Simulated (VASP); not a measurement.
# TlIO3 (Pm-3m) in VASP: elastic constants with PBEsol

Aim: the elastic constants of TlIO3 with PBEsol.

Everything below comes from runs of VASP 6.6.1. Logs are shortened: lines on timing, memory, paths and dates and some standing lists are left out, and cuts for length are marked.

## (1) The cell of the first run

Symmetry: Pm-3m, No. 221, cubic system. Conventional cell: a = 4.250 Å, b = 4.250 Å, c = 4.250 Å, α = 90.00°, β = 90.00°, γ = 90.00°. Tl (site symmetry m-3m) has 12 O at 3.00 Å and 8 I at 3.68 Å within 4.0 Å. Within 2.8 Å of I (site symmetry m-3m) lie 6 O at 2.12 Å. O (site symmetry 4/mmm) has 2 I at 2.12 Å within 2.8 Å.

## (2) Elastic constants, PBEsol

Input file INCAR:

```
SYSTEM = TlIO3
PREC = Accurate ; ENCUT = 600
EDIFF = 1E-8 ; ISMEAR = 0
SIGMA = 0.01 ; LREAL = .FALSE.
LASPH = .TRUE. ; NELM = 80
ALGO = Normal ; ISIF = 3
LWAVE = .FALSE. ; LCHARG = .TRUE.
GGA = PS ; IBRION = 6
NFREE = 2 ; POTIM = 0.015
NSW = 1
```

Input file KPOINTS:

```
Automatic mesh
0
G
  5 5 5
  0 0 0
```

Input file POSCAR:

```
TlIO3
1.0
    4.2496670000      0.0000000000      0.0000000000
    0.0000000000      4.2496670000      0.0000000000
    0.0000000000      0.0000000000      4.2496670000
Tl I O
1 1 3
Direct
    0.0000000000      0.0000000000      0.0000000000
    0.5000000000      0.5000000000      0.5000000000
    0.5000000000      0.0000000000      0.5000000000
    0.5000000000      0.5000000000      0.0000000000
    0.0000000000      0.5000000000      0.5000000000
```

Potentials or basis: VASP PAW PBE potentials, release 64 (Tl_d, I, O).

The run is started by

```
cat potpaw_PBE.64/Tl_d/POTCAR potpaw_PBE.64/I/POTCAR potpaw_PBE.64/O/POTCAR > POTCAR
mpirun -np 1 vasp_std > vasp.out
```

OUTCAR:

```text
SYSTEM = TlIO3
   PREC = Accurate
   ENCUT = 600
   EDIFF = 1E-8
   ISMEAR = 0
   LREAL = .FALSE.
   LASPH = .TRUE.
   NELM = 80
   ISIF = 3
   GGA = PS
   IBRION = 6
   NFREE = 2
   POTIM = 0.015
   NSW = 1

 ion  position               nearest neighbor table
   1  0.000  0.000  0.000-   3 3.00   4 3.00   5 3.00   3 3.00   5 3.00   4 3.00   5 3.00   5 3.00
                             3 3.00   4 3.00   3 3.00   4 3.00   2 3.68   2 3.68   2 3.68   2 3.68
   2  0.500  0.500  0.500-   3 2.12   4 2.12   5 2.12   4 2.12   3 2.12   5 2.12   1 3.68   1 3.68
                             1 3.68   1 3.68   1 3.68   1 3.68   1 3.68   1 3.68
   3  0.500  0.000  0.500-   2 2.12   2 2.12   1 3.00   1 3.00   1 3.00   1 3.00
   4  0.500  0.500  0.000-   2 2.12   2 2.12   1 3.00   1 3.00   1 3.00   1 3.00
   5  0.000  0.500  0.500-   2 2.12   2 2.12   1 3.00   1 3.00   1 3.00   1 3.00

  LATTYP: Found a simple cubic cell.
 ALAT       =     4.2496670000

  Lattice vectors:

 A1 = (   4.2496670000,   0.0000000000,   0.0000000000)
 A2 = (   0.0000000000,   4.2496670000,   0.0000000000)
 A3 = (   0.0000000000,   0.0000000000,   4.2496670000)

Analysis of symmetry for initial positions (statically):
=====================================================================
 Subroutine PRICEL returns:
 Original cell was already a primitive cell.

 Routine SETGRP: Setting up the symmetry group for a
 simple cubic supercell.

 Subroutine GETGRP returns: Found 48 space group operations
 (whereof 48 operations were pure point group operations)
 out of a pool of 48 trial point group operations.

The static configuration has the point symmetry O_h .

Analysis of symmetry for dynamics (positions and initial velocities):
=====================================================================
 Subroutine PRICEL returns:
 Original cell was already a primitive cell.

 Routine SETGRP: Setting up the symmetry group for a
 simple cubic supercell.

 Subroutine GETGRP returns: Found 48 space group operations
 (whereof 48 operations were pure point group operations)
 out of a pool of 48 trial point group operations.
[... 346 lines left out ...]

  energy without entropy =      -22.02868564  energy(sigma->0) =      -22.02868564

 E-fermi :   5.1748     XC(G=0): -10.8316

 val. band max:        5.0935389568   @ k =   0.4000   0.0000   0.4000
 cond. band min:       6.1390321598   @ k =   0.4000   0.4000   0.4000
 fundamental gap:      1.0454932030
 Fermi energy:         5.1748013023

 k-point     1 :       0.0000    0.0000    0.0000
  band No.  band energies     occupation
      1     -14.7539      2.00000
      2     -11.6050      2.00000
      3     -11.6030      2.00000
      4      -4.5026      2.00000
      5      -3.7855      2.00000
      6      -3.7854      2.00000
[... 489 lines left out ...]
  FREE ENERGIE OF THE ION-ELECTRON SYSTEM (eV)
  ---------------------------------------------------
  free  energy   TOTEN  =       -22.0286856366 eV

  energy  without entropy=      -22.0286856366  energy(sigma->0) =      -22.02868564

 INTERNAL STRAIN TENSORS FROM STRAINED CELLS
 ============================================

 INTERNAL STRAIN TENSOR FOR ION    1 for displacements in x,y,z  (eV/Angst):
          X           Y           Z          XY          YZ          ZX
  --------------------------------------------------------------------------------
  x     0.00000     0.00000     0.00000     0.00000     0.00000     0.00000
  y     0.00000     0.00000     0.00000     0.00000     0.00000     0.00000
  z     0.00000     0.00000     0.00000     0.00000     0.00000     0.00000

 INTERNAL STRAIN TENSORS FROM DISPLACED ATOMS
 ============================================

 INTERNAL STRAIN TENSOR FOR ION    1 for displacements in x,y,z  (eV/Angst):
          X           Y           Z          XY          YZ          ZX
  --------------------------------------------------------------------------------
  x     0.00000     0.00000     0.00000     0.00000     0.00000     0.00000
  y     0.00000     0.00000     0.00000     0.00000     0.00000     0.00000
  z     0.00000     0.00000     0.00000     0.00000     0.00000     0.00000

 INTERNAL STRAIN TENSOR FOR ION    5 for displacements in x,y,z  (eV/Angst):
          X           Y           Z          XY          YZ          ZX
  --------------------------------------------------------------------------------
  x     0.00000     0.00000     0.00000     0.00000     0.00000     0.00000
  y     0.00000     0.00000     0.00000     0.00000     0.00000     0.00000
  z     0.00000     0.00000     0.00000     0.00000     0.00000     0.00000

 Eigenvectors and eigenvalues of the dynamical matrix
 ----------------------------------------------------

   1 f  =    7.354893 THz    46.212157 2PiTHz  245.332828 cm-1    30.417380 meV
             X         Y         Z           dx          dy          dz
      0.000000  0.000000  0.000000     0.035704    0.006867    0.000048
      2.124833  2.124833  2.124833    -0.376975   -0.072501   -0.000507
      2.124833  0.000000  2.124833     0.608915   -0.054189    0.000819
      2.124833  2.124833  0.000000     0.608915    0.117109   -0.000379
      0.000000  2.124833  2.124833    -0.281761    0.117109    0.000819
[... 105 lines left out ...]
  15 f/i=   13.595589 THz    85.423606 2PiTHz  453.500041 cm-1    56.226814 meV
             X         Y         Z           dx          dy          dz
      0.000000  0.000000  0.000000     0.000278   -0.000020   -0.000000
      2.124833  2.124833  2.124833    -0.387663    0.028126    0.000000
      2.124833  0.000000  2.124833     0.090531   -0.066021   -0.000000
      2.124833  2.124833  0.000000     0.090531   -0.006568    0.000000
      0.000000  2.124833  2.124833     0.909994   -0.006568    0.000000

--------------------------------------------------------------------------------------------------------

 ELASTIC MODULI CONTR FROM IONIC RELAXATION (kBar)
 Direction    XX          YY          ZZ          XY          YZ          ZX
 --------------------------------------------------------------------------------
 XX           0.0000      0.0000      0.0000      0.0000      0.0000      0.0000
 YY           0.0000      0.0000      0.0000      0.0000      0.0000      0.0000
 ZZ           0.0000      0.0000      0.0000      0.0000      0.0000      0.0000
 XY           0.0000      0.0000      0.0000      0.0000      0.0000      0.0000
 YZ           0.0000      0.0000      0.0000      0.0000      0.0000      0.0000
 ZX           0.0000      0.0000      0.0000      0.0000      0.0000      0.0000
 --------------------------------------------------------------------------------

 TOTAL ELASTIC MODULI (kBar)
 Direction    XX          YY          ZZ          XY          YZ          ZX
 --------------------------------------------------------------------------------
 XX        1981.8749    646.1870    646.1870     -0.0000     -0.0000     -0.0000
 YY         646.1870   1981.8749    646.1870     -0.0000     -0.0000      0.0000
 ZZ         646.1870    646.1870   1981.8749     -0.0000     -0.0000     -0.0000
 XY          -0.0000     -0.0000     -0.0000    548.8399      0.0000      0.0000
 YZ          -0.0000     -0.0000     -0.0000      0.0000    548.8399      0.0000
 ZX          -0.0000      0.0000     -0.0000      0.0000      0.0000    548.8399
 --------------------------------------------------------------------------------
```

OSZICAR:

```text
N       E                     dE             d eps       ncg     rms          rms(c)
DAV:   1     0.263895593473E+03    0.26390E+03   -0.21993E+04   460   0.173E+03
DAV:   2    -0.127609415080E+02   -0.27666E+03   -0.27149E+03   579   0.358E+02
[... 298 lines left out ...]
DAV:   4    -0.220286857716E+02    0.38521E-05   -0.28476E-04   940   0.118E-01    0.416E-02
DAV:   5    -0.220286871388E+02   -0.13672E-05   -0.31863E-05  1010   0.381E-02    0.264E-02
DAV:   6    -0.220286862983E+02    0.84043E-06   -0.35767E-06   954   0.136E-02    0.147E-02
DAV:   7    -0.220286856575E+02    0.64079E-06   -0.16132E-06   989   0.968E-03    0.621E-03
DAV:   8    -0.220286856361E+02    0.21483E-07   -0.42509E-07   968   0.439E-03    0.130E-03
DAV:   9    -0.220286856366E+02   -0.57435E-09   -0.40404E-08  1003   0.140E-03
  21 F= -.22028686E+02 E0= -.22028686E+02  d E =-.602095E-32
```

It took 20 min on 1 thread of Intel Xeon (Emerald Rapids), shared host; peak memory 0.32 GiB.

Results:

```yaml
Elastic_constants_C11_C12_C44: 193, 60, 55 GPa
Voigt_bulk_modulus: 104 GPa
Highest_phonon_frequency_at_Γ_LO-TO_splitting_left_out: 245 cm⁻¹
Most_unstable_mode: 454i cm⁻¹
```

Phonon frequencies in cm⁻¹ (negative: imaginary):
| q point | frequencies |
| --- | --- |
| (0.000, 0.000, 0.000) | -454 -454 -454 0 0 0 74 74 74 210 210 210 245 245 245 |

Elastic tensor in Voigt notation (GPa, in the Cartesian axes of the cell as first typed):
```
193  60  60   0   0   0
 60 193  60   0   0   0
 60  60 193   0   0   0
  0   0   0  55   0   0
  0   0   0   0  55   0
  0   0   0   0   0  55
```

Clamped-ion elastic tensor (GPa):
```
193  60  60   0   0   0
 60 193  60   0   0   0
 60  60 193   0   0   0
  0   0   0  55   0   0
  0   0   0   0  55   0
  0   0   0   0   0  55
```

Pressure term: the cell is under a tension of 5.1 GPa (a pressure of −5.1 GPa), the mean of the first three numbers on OUTCAR's first "in kB" line. With IBRION = 6, VASP's tables follow a convention in which the nine constants of the upper-left block (C11, C12, …, C33) lack the cell's pressure, while stability, moduli and sound speeds follow from the slopes of stress against strain, which include it. So 5.1 GPa was taken from those nine, and the others, such as C44, are unchanged. That makes C11 193 GPa in place of 198, and the Voigt bulk modulus 104 GPa in place of 109. The table in the OUTCAR excerpt is as VASP printed it.

Caveat: the cell is under stress, which shifts elastic constants; some modes are imaginary; the PAW data sets were made with another functional, which shifts forces and pressure a little; spin-orbit coupling is left out, which moves the levels of the heavy elements.
